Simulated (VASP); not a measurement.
# ZnBr2 (C2/m): band edges, masses and strain, part 2 of 11

Wanted: where the band edges of ZnBr2 lie, how heavy the carriers are and how strain moves the gap. The start is a computed cell from the Materials Project.

VASP 6.6.1, plane waves and PAW; the level of theory is named at each step.

So far: Set-up; Relaxation of the atoms.

### 3. Bands on a dense mesh

Level of this step: PBEsol; plane waves and PAW (Zn, Br) (VASP).

A dense even mesh and a path are solved together, since either alone can miss a band edge.

INCAR reads:

```
SYSTEM = ZnBr2
PREC = Accurate
ENCUT = 400
EDIFF = 1E-06
NELM = 100
ISMEAR = 0
SIGMA = 0.02
LREAL = .FALSE.
ALGO = Normal
GGA = PS
NBANDS = 26
LORBIT = 11
LWAVE = .FALSE.
LCHARG = .FALSE.
KPAR = 4
ISIF = 2
```

POSCAR reads:

```
ZnBr2
1.0
    3.1604700000     -2.1405320000      0.0000000000
    3.1604700000      2.1405320000      0.0000000000
   -1.2406700000      0.0000000000      6.9558430000
Zn Br
1 2
Direct
    0.0000000000      0.0000000000      0.0000000000
    0.2703384834      0.2703384834      0.7969717345
    0.7296615166      0.7296615166      0.2030282655
```

KPOINTS reads:

```
Automatic mesh
0
Gamma
12 12 6
0 0 0
```

KPOINTS_OPT reads:

```
Line mode
24
Line-mode
Reciprocal
  0.00000000   0.00000000   0.00000000 GAMMA
 -0.50000000  -0.50000000   0.00000000 Y

 -0.50000000  -0.50000000   0.00000000 Y
 -0.52461403  -0.52461403   0.31338310 F

 -0.52461403  -0.52461403   0.31338310 F
 -0.50000000  -0.50000000   0.50000000 L

 -0.50000000  -0.50000000   0.50000000 L
 -0.65026107  -0.34973893   0.50000000 I

 -0.34973893   0.34973893   0.50000000 I1
  0.00000000   0.00000000   0.50000000 Z

  0.00000000   0.00000000   0.50000000 Z
 -0.47538597  -0.47538597   0.68661690 F1

 -0.50000000  -0.50000000   0.00000000 Y
 -0.63167368  -0.36832632   0.00000000 X1

 -0.36832632   0.36832632   0.00000000 X
  0.00000000   0.00000000   0.00000000 GAMMA

  0.00000000   0.00000000   0.00000000 GAMMA
 -0.50000000   0.00000000   0.00000000 N

 -0.50000000   0.00000000   0.50000000 M
  0.00000000   0.00000000   0.00000000 GAMMA
```

The projector-augmented-wave data sets are Zn and Br (PBE family, release 64).

Launch:

```bash
> mpirun -np 4 vasp_std
```

The program printed:

```text
[banner, memory and clock lines left out]
running    4 mpi-ranks, on    1 nodes
 distrk:  each k-point on    1 cores,    4 groups
 distr:  one band on    1 cores,    1 groups

 POSCAR found type information on POSCAR ZnBr
 POSCAR found :  2 types and       3 ions
 [... a notice as in an earlier step ...]

 LDA part: xc-table for (Slater+PW92), standard interpolation
 POSCAR, INCAR and KPOINTS ok, starting setup
 FFT: planning ... GRIDC
 FFT: planning ... GRID_SOFT
 FFT: planning ... GRID
 WAVECAR not read
 entering main loop
       N       E                     dE             d eps       ncg     rms          rms(c)
DAV:   1     0.163468678253E+03    0.16347E+03   -0.97500E+03 12584   0.807E+02
DAV:   2     0.103871269411E+02   -0.15308E+03   -0.14156E+03 13768   0.210E+02
DAV:   3    -0.766128809160E+01   -0.18048E+02   -0.17863E+02 15676   0.754E+01
DAV:   4    -0.797344906796E+01   -0.31216E+00   -0.31189E+00 14312   0.108E+01
DAV:   5    -0.797558025744E+01   -0.21312E-02   -0.21310E-02 15998   0.842E-01    0.611E+00
DAV:   6    -0.758822647508E+01    0.38735E+00   -0.59448E-01 15722   0.237E+01    0.447E+00
DAV:   7    -0.755148800202E+01    0.36738E-01   -0.25806E-01 14746   0.289E+00    0.165E+00
DAV:   8    -0.754845181693E+01    0.30362E-02   -0.10697E-02 14658   0.675E-01    0.327E-01
DAV:   9    -0.754807371122E+01    0.37811E-03   -0.16911E-03 17222   0.453E-01    0.596E-02
DAV:  10    -0.754811345251E+01   -0.39741E-04   -0.21413E-04 14194   0.127E-01    0.446E-02
DAV:  11    -0.754813955988E+01   -0.26107E-04   -0.24436E-05 13628   0.400E-02    0.761E-03
DAV:  12    -0.754814150855E+01   -0.19487E-05   -0.62681E-06 15234   0.309E-02    0.294E-03
DAV:  13    -0.754814221313E+01   -0.70458E-06   -0.10093E-06 12200   0.602E-03
   1 F= -.75481422E+01 E0= -.75481422E+01  d E =-.956733E-12
 Start KPOINTS_OPT (optional k-point list driver)
k-point batch [1-240\240]
       N       E                     dE             ncg
DAV:   1     0.264728191820E+04   -0.13097E+06    12482
DAV:   2    -0.338025046509E+05   -0.36450E+05    13836
DAV:   3    -0.380476216654E+05   -0.42451E+04    15552
DAV:   4    -0.381179040310E+05   -0.70282E+02    14534
DAV:   5    -0.381183709366E+05   -0.46691E+00    15770
DAV:   6    -0.381183771482E+05   -0.62116E-02    14816
DAV:   7    -0.381183772636E+05   -0.11542E-03    15582
DAV:   8    -0.381183772658E+05   -0.22323E-05    10910
DAV:   9    -0.381183772661E+05   -0.27051E-06     9806
```

It took 58 s on 4 MPI ranks of Intel Xeon 6975P-C (Granite Rapids), shared host; peak memory 2.5 GiB; 3.8 min of CPU time.

OUTCAR, selected parts (step 3):

```text
The static configuration has the point symmetry C_2h.

 Found    242 irreducible k-points:

   k-points           NKPTS =    242   k-points in BZ     NKDIM =    242   number of bands    NBANDS=     26

   NELECT =      26.0000    total number of electrons

 E-fermi :  -1.1627

 k-point     1 :       0.0000    0.0000    0.0000
  band No.  band energies     occupation
    ...
      9      -2.1774      2.00000
     10      -1.7503      2.00000
     11      -1.5639      2.00000
     12      -1.4092      2.00000
     13      -1.3406      2.00000
     14       1.8394      0.00000
     15       3.7205      0.00000
     16       5.1654      0.00000
     17       6.9884      0.00000
     18       7.7907      0.00000
    ...

 k-point     2 :       0.0833    0.0000    0.0000
  band No.  band energies     occupation
    ...
      9      -2.3210      2.00000
     10      -1.9272      2.00000
     11      -1.7302      2.00000
     12      -1.4368      2.00000
     13      -1.3156      2.00000
     14       2.0846      0.00000
     15       3.9727      0.00000
     16       5.1473      0.00000
     17       6.9418      0.00000
     18       7.9582      0.00000
    ...

  Total       -0.9659929     -1.8076208     -0.1674874      0.0000000      0.0000000      0.0019616
  in kB      -16.4449049    -30.7726396     -2.8512776      0.0000000      0.0000000      0.0333944
  external PRESSURE =     -16.6896074 kB  Pullay stress =       0.0000000 kB

 POSITION                                       TOTAL-FORCE (eV/Angst)
 -----------------------------------------------------------------------------------
      0.00000      0.00000      0.00000        -0.000000      0.000000      0.000000
      0.72001      0.00000      5.54361        -0.001547      0.000000     -0.000108
      4.36026      0.00000      1.41223         0.001547      0.000000      0.000108
 -----------------------------------------------------------------------------------
    total drift:                               -0.000000     -0.000000     -0.000000

  FREE ENERGIE OF THE ION-ELECTRON SYSTEM (eV)
  ---------------------------------------------------
  free  energy   TOTEN  =        -7.5481422131 eV

  energy  without entropy=       -7.5481422131  energy(sigma->0) =       -7.54814221

[... 6 parts as in an earlier step ...]

[... 7 further parts left out ...]
```

This step gave:

* SCF cycles: 13
* bands: 26
* irreducible k-points: 242
* Fermi energy: -1.163 eV
* pressure: -1.669 GPa
* least gap on mesh and path: 3.085 eV
* least direct gap on mesh and path: 3.180 eV

The electronic bands at the labelled points (eV, zero at the valence-band top; v1 is the highest filled band, c1 the lowest empty one):

```tsv
point	v4	v3	v2	v1	c1	c2	c3	c4
Γ	-0.50	-0.32	-0.16	-0.10	3.08	4.97	6.41	8.23
0.52 of the way	-1.53	-1.19	-0.41	-0.29	4.11	5.60	7.60	7.88
Y	-2.17	-1.40	-0.59	-0.26	3.29	5.55	7.41	7.65
0.48 of the way	-2.16	-1.40	-0.60	-0.30	3.33	5.63	7.49	7.71
F	-2.14	-1.39	-0.63	-0.41	3.43	5.82	7.76	7.86
0.48 of the way	-2.14	-1.40	-0.64	-0.45	3.46	5.89	7.94	7.98
L	-2.14	-1.41	-0.65	-0.46	3.47	5.92	7.97	8.12
0.48 of the way	-2.32	-1.59	-0.61	-0.37	3.75	6.41	7.62	8.40
I	-2.46	-1.94	-0.47	-0.33	4.28	7.36	7.49	8.48
jump to I1	-2.46	-1.94	-0.47	-0.33	4.28	7.36	7.49	8.48
0.48 of the way	-1.57	-1.23	-0.50	-0.28	4.51	7.06	7.32	7.54
Z	-0.48	-0.35	-0.35	-0.14	3.69	4.99	6.44	7.63
0.52 of the way	-1.45	-1.13	-0.53	-0.42	4.21	6.09	7.59	7.82
F1	-2.14	-1.39	-0.63	-0.41	3.43	5.82	7.76	7.86
jump to Y	-2.17	-1.40	-0.59	-0.26	3.29	5.55	7.41	7.65
0.48 of the way	-2.29	-1.49	-0.63	-0.25	3.52	5.96	7.49	7.64
X1	-2.45	-1.78	-0.59	-0.36	4.07	7.02	7.53	8.07
jump to X	-2.45	-1.78	-0.59	-0.36	4.07	7.02	7.53	8.07
0.48 of the way	-1.77	-1.34	-0.71	-0.15	4.60	6.81	7.64	8.92
Γ	-0.50	-0.32	-0.16	-0.10	3.08	4.97	6.41	8.23
0.52 of the way	-1.55	-0.89	-0.25	-0.08	4.13	5.96	7.03	8.61
N	-1.87	-0.89	-0.54	-0.05	3.85	6.38	8.26	8.58
jump to M	-1.84	-0.80	-0.34	0.00	3.61	6.01	7.85	7.98
0.52 of the way	-1.45	-0.79	-0.21	-0.07	4.17	5.72	6.78	8.59
Γ	-0.50	-0.32	-0.16	-0.10	3.08	4.97	6.41	8.23
```

Of the projections kept (Zn, Br), the largest for each band there; the rest of the weight can lie on other orbitals:

```tsv
point	v4	v3	v2	v1	c1	c2	c3	c4
Γ	Br 0.89	Br 0.98	Br 0.85	Br 1.00	Zn 0.51	Zn 0.63	Zn 0.71	Br 0.62
Y	Br 0.90	Br 0.93	Br 0.90	Br 0.87	Zn 0.59	Zn 0.50	Br 0.71	Zn 0.52
F	Br 0.90	Br 0.93	Br 0.90	Br 0.87	Zn 0.58	Zn 0.50	Br 0.71	Zn 0.51
L	Br 0.90	Br 0.93	Br 0.90	Br 0.87	Zn 0.58	Zn 0.51	Zn 0.51	Br 0.72
I	Br 0.82	Br 0.89	Br 0.94	Br 0.89	Zn 0.52	Br 0.52	Zn 0.51	Br 0.62
I1	Br 0.82	Br 0.89	Br 0.94	Br 0.89	Zn 0.52	Br 0.52	Zn 0.51	Br 0.62
```

At this level the gap is 3.08 eV. At -1.7 GPa the cell is away from the equilibrium volume of this level: left free, it would shrink.

### 4. Effective masses

Masses follow from the curvature at each edge; two step lengths test the parabola and the numerical noise.

INCAR reads:

```
SYSTEM = ZnBr2
PREC = Accurate
ENCUT = 400
EDIFF = 1E-08
NELM = 100
ISMEAR = 0
SIGMA = 0.02
LREAL = .FALSE.
ALGO = Normal
GGA = PS
NBANDS = 19
LORBIT = 11
LWAVE = .FALSE.
LCHARG = .FALSE.
KPAR = 4
```

POSCAR is that of step 3.

KPOINTS reads:

```
Automatic mesh
0
Gamma
8 8 4
0 0 0
```

KPOINTS_OPT reads:

```
points round the band edges
26
Reciprocal
  0.5000000000   0.0000000000   0.5000000000 1
  0.0000000000   0.0000000000   0.0000000000 1
  0.4959759646  -0.0040240354   0.5015796701 1
  0.5040240354   0.0040240354   0.4984203299 1
  0.5027254100  -0.0027254100   0.5000000000 1
  0.4972745900   0.0027254100   0.5000000000 1
  0.5000000000   0.0000000000   0.4911435456 1
  0.5000000000   0.0000000000   0.5088564544 1
  0.4849098673  -0.0150901327   0.5059237629 1
  0.5150901327   0.0150901327   0.4940762371 1
  0.5102202875  -0.0102202875   0.5000000000 1
  0.4897797125   0.0102202875   0.5000000000 1
  0.5000000000   0.0000000000   0.4667882961 1
  0.5000000000   0.0000000000   0.5332117039 1
 -0.0040240354  -0.0040240354   0.0015796701 1
  0.0040240354   0.0040240354  -0.0015796701 1
  0.0027254100  -0.0027254100   0.0000000000 1
 -0.0027254100   0.0027254100   0.0000000000 1
  0.0000000000   0.0000000000  -0.0088564544 1
  0.0000000000   0.0000000000   0.0088564544 1
 -0.0150901327  -0.0150901327   0.0059237629 1
  0.0150901327   0.0150901327  -0.0059237629 1
  0.0102202875  -0.0102202875   0.0000000000 1
 -0.0102202875   0.0102202875   0.0000000000 1
  0.0000000000   0.0000000000  -0.0332117039 1
  0.0000000000   0.0000000000   0.0332117039 1
```

Launch:

```bash
> mpirun -np 4 vasp_std
```

The program printed:

```text
[... set-up lines as in an earlier step ...]
 entering main loop
       N       E                     dE             d eps       ncg     rms          rms(c)
DAV:   1     0.159960479352E+03    0.15996E+03   -0.10375E+04  2964   0.110E+03
DAV:   2     0.700660102846E+01   -0.15295E+03   -0.14708E+03  3565   0.253E+02
DAV:   3    -0.774563615325E+01   -0.14752E+02   -0.14701E+02  3445   0.838E+01
DAV:   4    -0.797382889032E+01   -0.22819E+00   -0.22806E+00  3687   0.115E+01
DAV:   5    -0.797556695876E+01   -0.17381E-02   -0.17380E-02  3506   0.924E-01    0.611E+00
DAV:   6    -0.758254169998E+01    0.39303E+00   -0.84423E-01  3397   0.323E+01    0.453E+00
DAV:   7    -0.755121994244E+01    0.31322E-01   -0.37265E-01  3346   0.438E+00    0.159E+00
DAV:   8    -0.754857432027E+01    0.26456E-02   -0.23764E-02  3765   0.207E+00    0.342E-01
DAV:   9    -0.754807396001E+01    0.50036E-03   -0.50799E-03  3589   0.153E+00    0.707E-02
DAV:  10    -0.754807437617E+01   -0.41617E-06   -0.74956E-04  3858   0.421E-01    0.451E-02
DAV:  11    -0.754810694969E+01   -0.32574E-04   -0.11766E-04  3227   0.133E-01    0.170E-02
DAV:  12    -0.754810926911E+01   -0.23194E-05   -0.36246E-05  3608   0.103E-01    0.787E-03
DAV:  13    -0.754810920665E+01    0.62463E-07   -0.48099E-06  3627   0.511E-02    0.256E-03
DAV:  14    -0.754810988238E+01   -0.67573E-06   -0.12843E-06  3191   0.961E-03    0.144E-03
DAV:  15    -0.754810987845E+01    0.39236E-08   -0.26901E-07  3612   0.747E-03    0.508E-04
DAV:  16    -0.754810990033E+01   -0.21877E-07   -0.16586E-08  2712   0.177E-03    0.348E-04
DAV:  17    -0.754810990271E+01   -0.23797E-08   -0.95383E-09  2494   0.208E-03
   1 F= -.75481099E+01 E0= -.75481099E+01  d E =-.702774E-16
 Start KPOINTS_OPT (optional k-point list driver)
k-point batch [1-26\26]
       N       E                     dE             ncg
DAV:   1     0.245968913163E+04   -0.91174E+04      988
DAV:   2    -0.163220814845E+04   -0.40919E+04     1218
DAV:   3    -0.202115605958E+04   -0.38895E+03     1129
DAV:   4    -0.202749098569E+04   -0.63349E+01     1143
DAV:   5    -0.202755177495E+04   -0.60789E-01     1151
DAV:   6    -0.202755276682E+04   -0.99186E-03     1189
DAV:   7    -0.202755279060E+04   -0.23784E-04     1140
DAV:   8    -0.202755279131E+04   -0.70736E-06     1185
DAV:   9    -0.202755279133E+04   -0.21801E-07      964
DAV:  10    -0.202755279133E+04   -0.14722E-08      760
```

Run time: 15 s. Hardware: 4 MPI ranks; peak memory 1.1 GiB.

Parts of OUTCAR (step 4):

```text
The static configuration has the point symmetry C_2h.

 Found     78 irreducible k-points:

   NELECT =      26.0000    total number of electrons

 E-fermi :  -1.1401

 k-point     1 :       0.0000    0.0000    0.0000
  band No.  band energies     occupation
    ...
      9      -2.1776      2.00000
     10      -1.7505      2.00000
     11      -1.5641      2.00000
     12      -1.4094      2.00000
     13      -1.3407      2.00000
     14       1.8391      0.00000
     15       3.7203      0.00000
     16       5.1651      0.00000
     17       6.9874      0.00000
     18       7.7904      0.00000
    ...

 k-point     2 :       0.1250    0.0000    0.0000
  band No.  band energies     occupation
    ...
      9      -2.5197      2.00000
     10      -2.1134      2.00000
     11      -1.8434      2.00000
     12      -1.4622      2.00000
     13      -1.3086      2.00000
     14       2.3277      0.00000
     15       4.2209      0.00000
     16       5.1365      0.00000
     17       6.9799      0.00000
     18       8.0839      0.00000
    ...

  Total       -0.9690295     -1.8105277     -0.1688458      0.0000000      0.0000000      0.0023090
  in kB      -16.4965985    -30.8221268     -2.8744033      0.0000000      0.0000000      0.0393087
  external PRESSURE =     -16.7310429 kB  Pullay stress =       0.0000000 kB

 POSITION                                       TOTAL-FORCE (eV/Angst)
 -----------------------------------------------------------------------------------
      0.00000      0.00000      0.00000        -0.000000      0.000000      0.000000
      0.72001      0.00000      5.54361        -0.001585      0.000000      0.000035
      4.36026      0.00000      1.41223         0.001585      0.000000     -0.000035
 -----------------------------------------------------------------------------------
    total drift:                               -0.000000     -0.000000     -0.000000

  FREE ENERGIE OF THE ION-ELECTRON SYSTEM (eV)
  ---------------------------------------------------
  free  energy   TOTEN  =        -7.5481099027 eV

  energy  without entropy=       -7.5481099027  energy(sigma->0) =       -7.54810990

[... 9 parts as in an earlier step ...]

[... 5 further parts left out ...]
```

Numbers from this step:

| Item | Value |
| --- | --- |
| SCF cycles | 17 |
| bands | 19 |
| irreducible k-points | 78 |
| Fermi energy | -1.140 eV |
| pressure | -1.673 GPa |

Central differences; holes have negative curvature. Effective masses along the Cartesian axes:

```tsv
edge	band from the gap	direction	step (Å⁻¹)	mass (electron masses)
VBM	-1	x	0.008	-0.6539
VBM	-1	y	0.008	-2.39
VBM	-1	z	0.008	-4.526
VBM	-1	x	0.03	-0.6501
VBM	-1	y	0.03	-2.338
VBM	-1	z	0.03	-4.324
CBM	1	x	0.008	0.2888
CBM	1	y	0.008	0.3143
CBM	1	z	0.008	0.5167
CBM	1	x	0.03	0.29
CBM	1	y	0.03	0.3154
CBM	1	z	0.03	0.5188
```

The run ends at a pressure of -1.67 GPa, with forces up to 0.0016 eV/Å.

[end of part 2 of 11]

[Lines on the potential files, build, host, timing and source positions are cut from VASP's logs without a mark.]

[Logs are printed without paths, hosts, clocks, repeated set-up lines and the standing remarks that a program may print on its own settings, such as how far it seeks lower states.]

[Hosts, paths, dates, database ids (printed as entryN), source tags and the programs' standing remarks are cut or masked in the printed files.]

[In band tables of VASP the shares of atoms and orbitals are scaled to a sum of 1 inside the atoms' spheres.]

[Gaps and slopes under strain along one axis are those of the sampled path and mesh points; where strain splits equal valleys, another of them can be the edge.]
